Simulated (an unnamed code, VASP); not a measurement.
# SiNi in two plane-wave programs, part 3 of 3

One calculation is typed for both programs; each brings its own data sets. How far apart do they land? The cell is taken from a series of runs on this material, whose earlier steps may have relaxed, scaled, displaced or heated it; both programs get it as it stands.

VASP 6.6.1 and the unnamed code.

So far: The structure; the unnamed code: zone-centre phonons, PBEsol; VASP: zone-centre phonons, PBEsol.

## (3) VASP: zone-centre phonons, PBEsol (continued)

Level of this step: PBEsol, no spin polarisation; plane waves and PAW (Si, Ni) (VASP).

Numbers of over 12 decimals in the logs are rounded to 6 here.

Parts of OUTCAR (step 3):

```text
ion  position               nearest neighbor table
   1  0.319  0.750  0.085-   8 2.28   7 2.33   7 2.33   6 2.40   5 2.41   5 2.41   4 2.69   4 2.69

  LATTYP: Found a simple orthorhombic cell.
 ALAT       =     3.3909231347
 B/A-ratio  =     1.5202316371
 C/A-ratio  =     1.6566188746

 Subroutine GETGRP returns: Found  8 space group operations
 (whereof  2 operations were pure point group operations)

The static configuration has the point symmetry S_2 .
 The point group associated with its full space group is D_2h.

 Found    140 irreducible k-points:

   k-points           NKPTS =    140   k-points in BZ     NKDIM =    140   number of bands    NBANDS=     36

   dimension x,y,z NGX =    42 NGY =   28 NGZ =   48
   dimension x,y,z NGXF=    84 NGYF=   56 NGZF=   96

   ENCUT  =  600.0 eV  44.10 Ry    6.64 a.u.  10.30  6.77 11.22*2*pi/ulx,y,z

   NELECT =      56.0000    total number of electrons

 k-points in reciprocal lattice and weights: Automatic mesh
   0.00000000  0.00000000  0.00000000       0.002
   0.12500000  0.00000000  0.00000000       0.003
   0.25000000  0.00000000  0.00000000       0.003
   0.37500000  0.00000000  0.00000000       0.003
   0.50000000  0.00000000  0.00000000       0.002
   0.00000000  0.08333333  0.00000000       0.003
   0.12500000  0.08333333  0.00000000       0.007
   0.25000000  0.08333333  0.00000000       0.007
   0.37500000  0.08333333  0.00000000       0.007
[...]
-----------------------------------------------------------------------------------
    total drift:                                0.000000     -0.000000      0.000000

 Eigenvectors and eigenvalues of the dynamical matrix
 ----------------------------------------------------

   1 f  =   11.844239 THz    74.419551 2PiTHz  395.081301 cm-1    48.983816 meV
             X         Y         Z           dx          dy          dz
      1.645687  2.543192  0.478307     0.431939    0.000000    0.211026
      0.931807  0.847731  3.287041     0.431939    0.000000   -0.211026
      4.223181  2.543192  2.330426    -0.431939    0.000000    0.211026
      3.509302  0.847731  5.139160    -0.431939   -0.000000   -0.211026
      0.039168  0.847731  1.063587     0.136506    0.000000    0.016205
      2.538326  2.543192  3.872320     0.136506    0.000000   -0.016205
      2.616662  0.847731  1.745147    -0.136506   -0.000000    0.016205
      5.115820  2.543192  4.553881    -0.136506   -0.000000   -0.016205

   2 f  =   11.273910 THz    70.836063 2PiTHz  376.057145 cm-1    46.625123 meV
             X         Y         Z           dx          dy          dz
      1.645687  2.543192  0.478307     0.243049    0.000000    0.402631
      0.931807  0.847731  3.287041     0.243049   -0.000000   -0.402631
      4.223181  2.543192  2.330426     0.243049    0.000000   -0.402631
      3.509302  0.847731  5.139160     0.243049   -0.000000    0.402631
      0.039168  0.847731  1.063587    -0.168232   -0.000000    0.022663
      2.538326  2.543192  3.872320    -0.168232    0.000000   -0.022663
      2.616662  0.847731  1.745147    -0.168232    0.000000   -0.022663
      5.115820  2.543192  4.553881    -0.168232    0.000000    0.022663

   3 f  =   11.150735 THz    70.062137 2PiTHz  371.948495 cm-1    46.115715 meV
             X         Y         Z           dx          dy          dz
      1.645687  2.543192  0.478307    -0.314145   -0.000000   -0.297062
      0.931807  0.847731  3.287041     0.314145   -0.000000   -0.297062
      4.223181  2.543192  2.330426     0.314145   -0.000000   -0.297062
      3.509302  0.847731  5.139160    -0.314145    0.000000   -0.297062
      0.039168  0.847731  1.063587     0.144410   -0.000000    0.205457
      2.538326  2.543192  3.872320    -0.144410    0.000000    0.205457
      2.616662  0.847731  1.745147    -0.144410    0.000000    0.205457
      5.115820  2.543192  4.553881     0.144410   -0.000000    0.205457

   4 f  =   10.436774 THz    65.576185 2PiTHz  348.133309 cm-1    43.163010 meV
             X         Y         Z           dx          dy          dz
      1.645687  2.543192  0.478307     0.397643   -0.000000    0.210800
      0.931807  0.847731  3.287041    -0.397643   -0.000000    0.210800
      4.223181  2.543192  2.330426     0.397643   -0.000000   -0.210800
      3.509302  0.847731  5.139160    -0.397643   -0.000000   -0.210800
      0.039168  0.847731  1.063587     0.002177    0.000000    0.217803
      2.538326  2.543192  3.872320    -0.002177   -0.000000    0.217803
      2.616662  0.847731  1.745147     0.002177    0.000000   -0.217803
      5.115820  2.543192  4.553881    -0.002177    0.000000   -0.217803

   5 f  =    9.800280 THz    61.576976 2PiTHz  326.902155 cm-1    40.530683 meV
             X         Y         Z           dx          dy          dz
      1.645687  2.543192  0.478307     0.000000   -0.433396   -0.000000
      0.931807  0.847731  3.287041     0.000000    0.433396    0.000000
      4.223181  2.543192  2.330426    -0.000000   -0.433396   -0.000000
      3.509302  0.847731  5.139160    -0.000000    0.433396    0.000000
      0.039168  0.847731  1.063587    -0.000000    0.249335   -0.000000
      2.538326  2.543192  3.872320    -0.000000   -0.249335    0.000000
      2.616662  0.847731  1.745147     0.000000    0.249335    0.000000
      5.115820  2.543192  4.553881     0.000000   -0.249335    0.000000

   6 f  =    9.725412 THz    61.106569 2PiTHz  324.404840 cm-1    40.221056 meV
             X         Y         Z           dx          dy          dz
      1.645687  2.543192  0.478307     0.250628    0.000000   -0.364670
      0.931807  0.847731  3.287041     0.250628   -0.000000    0.364670
      4.223181  2.543192  2.330426    -0.250628    0.000000   -0.364670
      3.509302  0.847731  5.139160    -0.250628   -0.000000    0.364670
      0.039168  0.847731  1.063587    -0.220395   -0.000000   -0.075014
      2.538326  2.543192  3.872320    -0.220395    0.000000    0.075014
      2.616662  0.847731  1.745147     0.220395   -0.000000   -0.075014
      5.115820  2.543192  4.553881     0.220395    0.000000    0.075014

   7 f  =    9.432630 THz    59.266965 2PiTHz  314.638685 cm-1    39.010208 meV
             X         Y         Z           dx          dy          dz
      1.645687  2.543192  0.478307    -0.000000    0.410964    0.000000
      0.931807  0.847731  3.287041    -0.000000    0.410964   -0.000000
      4.223181  2.543192  2.330426     0.000000    0.410964    0.000000
      3.509302  0.847731  5.139160     0.000000    0.410964   -0.000000
      0.039168  0.847731  1.063587     0.000000   -0.284796    0.000000
      2.538326  2.543192  3.872320     0.000000   -0.284796   -0.000000
      2.616662  0.847731  1.745147    -0.000000   -0.284796   -0.000000
      5.115820  2.543192  4.553881    -0.000000   -0.284796   -0.000000

   8 f  =    9.268162 THz    58.233582 2PiTHz  309.152622 cm-1    38.330023 meV
             X         Y         Z           dx          dy          dz
      1.645687  2.543192  0.478307     0.000000    0.481971   -0.000000
      0.931807  0.847731  3.287041    -0.000000    0.481971   -0.000000
      4.223181  2.543192  2.330426     0.000000   -0.481971    0.000000
      3.509302  0.847731  5.139160    -0.000000   -0.481971    0.000000
      0.039168  0.847731  1.063587    -0.000000    0.133055    0.000000
      2.538326  2.543192  3.872320    -0.000000    0.133055    0.000000
      2.616662  0.847731  1.745147    -0.000000   -0.133055   -0.000000
      5.115820  2.543192  4.553881     0.000000   -0.133055   -0.000000

   9 f  =    8.537203 THz    53.640830 2PiTHz  284.770450 cm-1    35.307020 meV
             X         Y         Z           dx          dy          dz
      1.645687  2.543192  0.478307    -0.000000    0.487657    0.000000
      0.931807  0.847731  3.287041     0.000000   -0.487657    0.000000
      4.223181  2.543192  2.330426    -0.000000   -0.487657   -0.000000
      3.509302  0.847731  5.139160    -0.000000    0.487657   -0.000000
      0.039168  0.847731  1.063587     0.000000    0.110410    0.000000
      2.538326  2.543192  3.872320     0.000000   -0.110410   -0.000000
      2.616662  0.847731  1.745147     0.000000   -0.110410   -0.000000
      5.115820  2.543192  4.553881     0.000000    0.110410    0.000000

  10 f  =    8.527294 THz    53.578568 2PiTHz  284.439909 cm-1    35.266038 meV
             X         Y         Z           dx          dy          dz
      1.645687  2.543192  0.478307     0.320261    0.000000   -0.277809
      0.931807  0.847731  3.287041     0.320261   -0.000000    0.277809
      4.223181  2.543192  2.330426     0.320261   -0.000000    0.277809
      3.509302  0.847731  5.139160     0.320261    0.000000   -0.277809
      0.039168  0.847731  1.063587    -0.221755    0.000000   -0.145189
      2.538326  2.543192  3.872320    -0.221755   -0.000000    0.145189
      2.616662  0.847731  1.745147    -0.221755   -0.000000    0.145189
      5.115820  2.543192  4.553881    -0.221755    0.000000   -0.145189

  11 f  =    8.405158 THz    52.811164 2PiTHz  280.365887 cm-1    34.760924 meV
             X         Y         Z           dx          dy          dz
      1.645687  2.543192  0.478307    -0.209402   -0.000000    0.445107
      0.931807  0.847731  3.287041     0.209402    0.000000    0.445107
      4.223181  2.543192  2.330426    -0.209402    0.000000   -0.445107
      3.509302  0.847731  5.139160     0.209402   -0.000000   -0.445107
    [... 145 further lines ...]
      2.616662  0.847731  1.745147    -0.000000    0.410964    0.000000
      5.115820  2.543192  4.553881    -0.000000    0.410964    0.000000

 ELASTIC MODULI CONTR FROM IONIC RELAXATION (kBar)
 Direction    XX          YY          ZZ          XY          YZ          ZX
 --------------------------------------------------------------------------------
 XX        -146.0053    135.6491   -183.6446      0.0000     -0.0000      0.0000
 YY         135.6491   -321.0093    147.2044     -0.0000     -0.0000     -0.0000
 ZZ        -183.6446    147.2044   -521.4633      0.0000     -0.0000      0.0000
 XY           0.0000     -0.0000      0.0000    -13.1137      0.0000     -0.0000
 YZ          -0.0000     -0.0000     -0.0000      0.0000   -156.8869     -0.0000
 ZX           0.0000     -0.0000      0.0000     -0.0000     -0.0000    -77.7909
 --------------------------------------------------------------------------------
```

This run has no spin polarisation, so a moment on Ni, if there is one, isn't seen.

## (4) Differences

Known differences besides the potentials themselves: the data sets hold 88 valence electrons in the unnamed code (on its PAW soft_1 files) and 56 in VASP; the cutoff is 420 eV in the unnamed code and 600 eV in VASP; the unnamed code makes its cores anew for this functional, VASP keeps those of its PBE data sets. Total energies have different zeros and are not compared.

Both answers:

```csv
quantity,unnamed code,VASP,difference
optical mode 1 (cm⁻¹),147.7,147.1,+0.43 %
optical mode 2 (cm⁻¹),159.7,161.1,-0.83 %
optical mode 3 (cm⁻¹),182.3,182.1,+0.10 %
optical mode 4 (cm⁻¹),186.6,186.8,-0.10 %
optical mode 5 (cm⁻¹),194.8,194.8,-0.01 %
optical mode 6 (cm⁻¹),209.4,208.1,+0.62 %
optical mode 7 (cm⁻¹),214.8,214.7,+0.04 %
optical mode 8 (cm⁻¹),222.9,221.3,+0.73 %
optical mode 9 (cm⁻¹),245.2,244.0,+0.48 %
optical mode 10 (cm⁻¹),266.5,266.9,-0.13 %
optical mode 11 (cm⁻¹),279.7,280.4,-0.22 %
optical mode 12 (cm⁻¹),283.3,284.4,-0.40 %
optical mode 13 (cm⁻¹),284.1,284.8,-0.22 %
optical mode 14 (cm⁻¹),308.3,309.2,-0.27 %
optical mode 15 (cm⁻¹),313.3,314.6,-0.43 %
optical mode 16 (cm⁻¹),322.7,324.4,-0.53 %
optical mode 17 (cm⁻¹),324.9,326.9,-0.61 %
optical mode 18 (cm⁻¹),346.9,348.1,-0.34 %
optical mode 19 (cm⁻¹),370.5,371.9,-0.38 %
optical mode 20 (cm⁻¹),375.6,376.1,-0.12 %
optical mode 21 (cm⁻¹),394.4,395.1,-0.17 %
```

Modes are paired by rising frequency, not by their patterns, so a pair may set unlike modes beside each other; they are those without the splitting of longitudinal modes.

## (5) Results

| Item | Value |
| --- | --- |
| r.m.s. difference of the optical zone-centre modes, each program's sorted by frequency (zone-centre phonons, PBEsol) | 1.1 cm⁻¹ |
| difference in optical mode 2 (zone-centre phonons, PBEsol) | -0.8 % |

The r.m.s. difference of the optical zone-centre modes, each program's sorted by frequency is 1.1 cm⁻¹ (zone-centre phonons, PBEsol). The data sets hold unlike numbers of valence electrons (88 in the unnamed code and 56 in VASP), so part of the differences may come from the potentials. Among the rows given in per cent, the largest difference of the zone-centre phonons, PBEsol pair is in optical mode 2, -0.8 %. Such differences can come from data sets, numerical settings and the points named under the comparisons, not from the functional's error against experiment.

Wall times of the underlying runs (DFPT phonons, PBEsol, SiNi, 8 atoms, k-mesh 8×12×6), on shared hosts:

| program | cutoff | hardware | wall time |
| --- | --- | --- | --- |
| VASP | 600 eV | 2 MPI ranks of Intel Xeon Platinum 8488C (Sapphire Rapids) | not given |
| unnamed code | 420 eV | 4 threads of Arm Neoverse V1 | 3.8 min |

[Lines on the potential files, build, host, timing and source positions are cut from VASP's logs without a mark.]

[Logs are printed without paths, hosts, clocks, repeated set-up lines and the standing remarks that a program may print on its own settings, such as how far it seeks lower states.]

[Hosts, paths, dates, database ids (printed as entryN), source tags and the programs' standing remarks are cut or masked in the printed files.]

[VASP runs that did not converge can be left out without a line of their own.]
